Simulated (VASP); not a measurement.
# HfRu (Cmmm) in VASP: notebook

The runs below take HfRu through single point, with r2SCAN.

Everything below comes from runs of VASP 6.6.1. Logs are shortened: lines on timing, memory, paths and dates and some standing lists are left out, and cuts for length are marked.

## Step 1: The cell of the first run

Symmetry: Cmmm, No. 65, orthorhombic system. Conventional cell: a = 4.557 Å, b = 4.587 Å, c = 3.233 Å, α = 90.00°, β = 90.00°, γ = 90.00°. Hf (site symmetry mmm) has 8 Ru at 2.79 to 2.81 Å and 6 Hf at 3.23 Å within 3.7 Å. Within 3.7 Å of Ru (site symmetry mmm) lie 8 Hf at 2.79 to 2.81 Å and 6 Ru at 3.23 Å.

## Step 2: Single point, r2SCAN

Input file POSCAR:

```
HfRu
1.0
    3.2330000000      0.0107766667      0.0000000000
    0.0107766667      3.2330000000      0.0000000000
    0.0000000000      0.0000000000      3.2330000000
Hf Ru
1 1
Direct
    0.0000000000      0.0000000000      0.0000000000
    0.5000000000      0.5000000000      0.5000000000
```

Input file INCAR.step1:

```
PREC = Accurate
ENCUT = 520
ISMEAR = 1
SIGMA = 0.3
LREAL = F
LASPH = T
NELM = 80
NBANDS = 19
GGA = PE
ALGO = Normal
EDIFF = 1E-4
LWAVE = T
LCHARG = F
```

Input file INCAR.step2:

```
PREC = Accurate
ENCUT = 520
EDIFF = 1E-6
ISMEAR = 1
SIGMA = 0.3
LREAL = F
LASPH = T
NELM = 80
ALGO = Normal
ISIF = 2
LWAVE = F
LCHARG = F
METAGGA = R2SCAN
LMIXTAU = T
NBANDS = 19
ISTART = 1
```

Input file KPOINTS:

```
Automatic mesh
0
Gamma
  11 11 11
```

Potentials or basis: VASP PAW PBE potentials, release 64 (Hf_pv, Ru_pv).

Command:

```sh
cat potpaw_PBE.64/Hf_pv/POTCAR potpaw_PBE.64/Ru_pv/POTCAR > POTCAR
cp INCAR.step1 INCAR
mpirun -np 1 vasp_std > vasp.out
cp INCAR.step2 INCAR
mpirun -np 1 vasp_std > vasp.out
```

OUTCAR:

```text
PREC = Accurate
   ENCUT = 520
   EDIFF = 1E-6
   ISMEAR = 1
   LREAL = F
   LASPH = T
   NELM = 80
   ISIF = 2
   METAGGA = R2SCAN
   ISTART = 1

 ion  position               nearest neighbor table
   1  0.000  0.000  0.000-   2 2.79   2 2.79   2 2.79   2 2.79   2 2.81   2 2.81   2 2.81   2 2.81

   2  0.500  0.500  0.500-   1 2.79   1 2.79   1 2.79   1 2.79   1 2.81   1 2.81   1 2.81   1 2.81

  LATTYP: Found a base centered orthorhombic cell.
 ALAT       =     4.5569119389
 B/A-ratio  =     1.0066889632
 C/A-ratio  =     0.7094716868

  Lattice vectors:

 A1 = (  -0.0107766667,  -3.2330000000,   0.0000000000)
 A2 = (   3.2330000000,   0.0107766667,   0.0000000000)
 A3 = (   0.0000000000,   0.0000000000,   3.2330000000)

Analysis of symmetry for initial positions (statically):
=====================================================================
 Subroutine PRICEL returns:
 Original cell was already a primitive cell.

 Routine SETGRP: Setting up the symmetry group for a
 base centered orthorhombic supercell.

 Subroutine GETGRP returns: Found  8 space group operations
 (whereof  8 operations were pure point group operations)
 out of a pool of  8 trial point group operations.

The static configuration has the point symmetry D_2h.

Analysis of symmetry for dynamics (positions and initial velocities):
=====================================================================
 Subroutine PRICEL returns:
 Original cell was already a primitive cell.

 Routine SETGRP: Setting up the symmetry group for a
 base centered orthorhombic supercell.

 Subroutine GETGRP returns: Found  8 space group operations
 (whereof  8 operations were pure point group operations)
 out of a pool of  8 trial point group operations.

The dynamic configuration has the point symmetry D_2h.

 Subroutine INISYM returns: Found  8 space group operations
 (whereof  8 operations are pure point group operations),
 and found     1 'primitive' translations

----------------------------------------------------------------------------------------

                                     Primitive cell

  volume of cell :      33.7919

  direct lattice vectors                    reciprocal lattice vectors
[... 76 lines left out ...]
   NGXF,Y,Z  is equivalent  to a cutoff of  24.68, 24.68, 24.68 a.u.
 SYSTEM =  unknown system
   PREC   = accura    normal or accurate (medium, high low for compatibility)
   ISTART =      1    job   : 0-new  1-cont  2-samecut
   ICHARG =      0    charge: 1-file 2-atom 10-const
   ISPIN  =      1    spin polarized calculation?
   LNONCOLLINEAR =      F non collinear calculations
   LSORBIT =      F    spin-orbit coupling
   LASPH  =      T    aspherical Exc in radial PAW
   ENCUT  =  520.0 eV  38.22 Ry    6.18 a.u.   6.01  6.01  6.01*2*pi/ulx,y,z
   NELM   =     80;   NELMIN=  2; NELMDL=  0     # of ELM steps
   EDIFF  = 0.1E-05   stopping-criterion for ELM
   LREAL  =      F    real-space projection
   EDIFFG = 0.1E-04   stopping-criterion for IOM
   NSW    =      0    number of steps for IOM
   IBRION =     -1    ionic relax: 0-MD 1-quasi-New 2-CG
   NFREE  =      0    steps in history (QN), initial steepest desc. (CG)
   ISIF   =      2    stress and relaxation
   ISYM   =      2    0-nonsym 1-usesym 2-fastsym
   POTIM  = 0.5000    time-step for ionic-motion
   TEBEG  =    0.0;   TEEND  =   0.0 temperature during run
   PSTRESS=    0.0 pullay stress
   NELECT =      24.0000    total number of electrons
   NUPDOWN=      -1.0000    fix difference up-down
   EMIN   =  10.00;   EMAX   =-10.00  energy-range for DOS
   EFERMI =   0.00;   METHOD = LEGACY
   ISMEAR =     1;   SIGMA  =   0.30  broadening in eV -4-tet -1-fermi 0-gaus
   EFERMI_NEDOS =   21; number of points for ismear=-14 and -15
   IALGO  =     38    algorithm
   IMIX   =      4    mixing-type and parameters
     AMIX     =   0.40;   BMIX     =  1.00
     AMIX_MAG =   1.60;   BMIX_MAG =  1.00
  volume/ion in A,a.u.               =      16.90       114.02
  Fermi-wavevector in a.u.,A,eV,Ry     =   1.460633  2.760196 29.027338  2.133449
  Thomas-Fermi vector in A             =   2.577060
   LORBIT       =      0    0 simple, 1 ext, 2 COOP (PROOUT), +10 PAW based schemes
   METAGGA = R2SCAN    functional components
   LHFCALC =     F    Hartree Fock is set to
   AEXX    =    0.0000 exact exchange contribution
   IVDW    =     0    specifies the selected vdW correction
   LEPSILON=     F    determine dielectric tensor
   LRPA    =     F    only Hartree local field effects (RPA)
 non-spin polarized calculation
 Methfessel and Paxton  Order N= 1 SIGMA  =   0.30
  energy-cutoff  :      520.00
  volume of cell :       33.79
 maximum number of plane-waves:       926
   NGX = 13   NGY = 13   NGZ = 13

 number of electron      24.0000011 magnetization

 Free energy of the ion-electron system (eV)
  ---------------------------------------------------
  ext. energy  EPLUGINS =         0.00000000
  ---------------------------------------------------
  free energy    TOTEN  =       -72.38020658 eV

  energy without entropy =      -72.38423602  energy(sigma->0) =      -72.38154972

 E-fermi :   8.4314     XC(G=0): -13.7915

 val. band max:        8.3674077908   @ k =   0.0000   0.0000   0.3636
 cond. band min:       8.4992618095   @ k =   0.0909   0.0909   0.4545
 fundamental gap:      0.1318540187
 Fermi energy:         8.4314491149

 k-point     1 :       0.0000    0.0000    0.0000
  band No.  band energies     occupation
      1     -35.5362      2.00000
      2     -35.5326      2.00000
      3     -35.5289      2.00000
      4     -23.2141      2.00000
      5     -23.2131      2.00000
      6     -23.2120      2.00000
[... 505 lines left out ...]
      6     -23.2053      2.00000
[... 11 lines left out ...]
     18      16.7744      0.00000
     19      17.7019      0.00000

 [... further k-points ...]
[... 5 lines left out ...]
  --------------------------------------------------------------------------------------
  -------------------------------------------------------------------------------------
  Total       -0.2884750     -0.2884750     -0.2876336     -0.1217358      0.0000000      0.0000000
  in kB      -13.6774901    -13.6774901    -13.6375981     -5.7718724      0.0000000      0.0000000
  external PRESSURE =     -13.6641927 kB  Pullay stress =       0.0000000 kB

 VOLUME and BASIS-vectors are now :
 -----------------------------------------------------------------------------
  energy-cutoff  :      520.00
  volume of cell :       33.79
      direct lattice vectors                 reciprocal lattice vectors
     3.233000000  0.010776667  0.000000000     0.309313675 -0.001031046  0.000000000
     0.010776667  3.233000000  0.000000000    -0.001031046  0.309313675  0.000000000
     0.000000000  0.000000000  3.233000000     0.000000000  0.000000000  0.309310238

 POSITION                                       TOTAL-FORCE (eV/Angst)
 -----------------------------------------------------------------------------------
      0.00000      0.00000      0.00000        -0.000000      0.000000      0.000000
      1.62189      1.62189      1.61650         0.000000      0.000000      0.000000
 -----------------------------------------------------------------------------------
    total drift:                                0.000000      0.000000     -0.000000

  FREE ENERGIE OF THE ION-ELECTRON SYSTEM (eV)
  ---------------------------------------------------
  free  energy   TOTEN  =       -72.3802065774 eV

  energy  without entropy=      -72.3842360187  energy(sigma->0) =      -72.38154972
```

Run time: 5.5 min. Hardware: 1 thread of AMD EPYC 9R45 (Zen 5), shared host; peak memory 0.23 GiB.

What came out:

| Item | Value |
| --- | --- |
| Free energy | -72.3802 eV |
| Pressure | -1.4 GPa |
| Band gap on the k mesh | zero (bands 12 and 13 overlap by 1.17 eV) |

Stress tensor (GPa, compression positive):
```
-1.37 -0.58  0.00
-0.58 -1.37  0.00
 0.00  0.00 -1.36
```

Caveat: the PAW data sets were made with another functional, which shifts forces and pressure a little; spin-orbit coupling is left out, which moves the levels of the heavy elements.

## Step 3: Single point, r2SCAN

Input file POSCAR:

```
HfRu
1.0
    3.2330000000      0.0215533333      0.0000000000
    0.0215533333      3.2330000000      0.0000000000
    0.0000000000      0.0000000000      3.2330000000
Hf Ru
1 1
Direct
    0.0000000000      0.0000000000      0.0000000000
    0.5000000000      0.5000000000      0.5000000000
```

Input file INCAR.step1:

```
SYSTEM = HfRu
ALGO     = Normal         ! electronic algorithm
EDIFF    = 1E-4           ! SCF threshold, eV
ENCUT    = 520            ! plane-wave cutoff, eV
GGA      = PE             ! functional
ISMEAR   = 1              ! smearing method
LASPH    = .True.         ! aspherical terms in the spheres
LCHARG   = .False.        ! write CHGCAR
LREAL    = .False.        ! projectors in reciprocal space
LWAVE    = .True.         ! write WAVECAR
NBANDS   = 19             ! bands
NELM     = 60             ! most SCF steps
PREC     = Accurate       ! precision mode
SIGMA    = 0.3            ! smearing width, eV
```

Input file INCAR.step2:

```
SYSTEM = HfRu
ALGO     = Normal         ! electronic algorithm
EDIFF    = 1E-7           ! SCF threshold, eV
ENCUT    = 520            ! plane-wave cutoff, eV
ISIF     = 2              ! what is computed and relaxed
ISMEAR   = 1              ! smearing method
ISTART   = 1            
LASPH    = .True.         ! aspherical terms in the spheres
LCHARG   = .False.        ! write CHGCAR
LMIXTAU  = .True.       
LREAL    = .False.        ! projectors in reciprocal space
LWAVE    = .False.        ! write WAVECAR
METAGGA  = R2SCAN         ! meta-GGA
NBANDS   = 19             ! bands
NELM     = 60             ! most SCF steps
PREC     = Accurate       ! precision mode
SIGMA    = 0.3            ! smearing width, eV
```

Input file KPOINTS:

```
k-points
0
Gamma
  11 11 11
  0 0 0
```

Potentials or basis: VASP PAW PBE potentials, release 64 (Hf_pv, Ru_pv).

Command:

```sh
cat potpaw_PBE.64/Hf_pv/POTCAR potpaw_PBE.64/Ru_pv/POTCAR > POTCAR
cp INCAR.step1 INCAR
mpirun -np 1 vasp_std > vasp.out
cp INCAR.step2 INCAR
mpirun -np 1 vasp_std > vasp.out
```

Wall time 5.3 min (1 thread of AMD EPYC 9R45 (Zen 5), shared host); peak memory 0.23 GiB.

Results (log left out):

```yaml
Free_energy: -72.3790 eV
Pressure: -1.4 GPa
Band_gap_on_the_k_mesh: zero (bands 12 and 13 overlap by 1.20 eV)
```

Stress tensor (GPa, compression positive):
```
-1.36 -1.15  0.00
-1.15 -1.36  0.00
 0.00  0.00 -1.35
```

Levels at points of the mesh, in eV from the Fermi level:
```
           k point  band 8  band 9  band 10  band 11  band 12  band 13  band 14  band 15  band 16  band 17
(0.00, 0.00, 0.00)   -5.06   -5.05    -1.79    -1.72    -1.65     2.39     2.39     5.88     5.96     6.04
```

Caveat: the PAW data sets were made with another functional, which shifts forces and pressure a little; spin-orbit coupling is left out, which moves the levels of the heavy elements.

The gap in the log of VASP goes by the Fermi energy; the results here count the filled bands.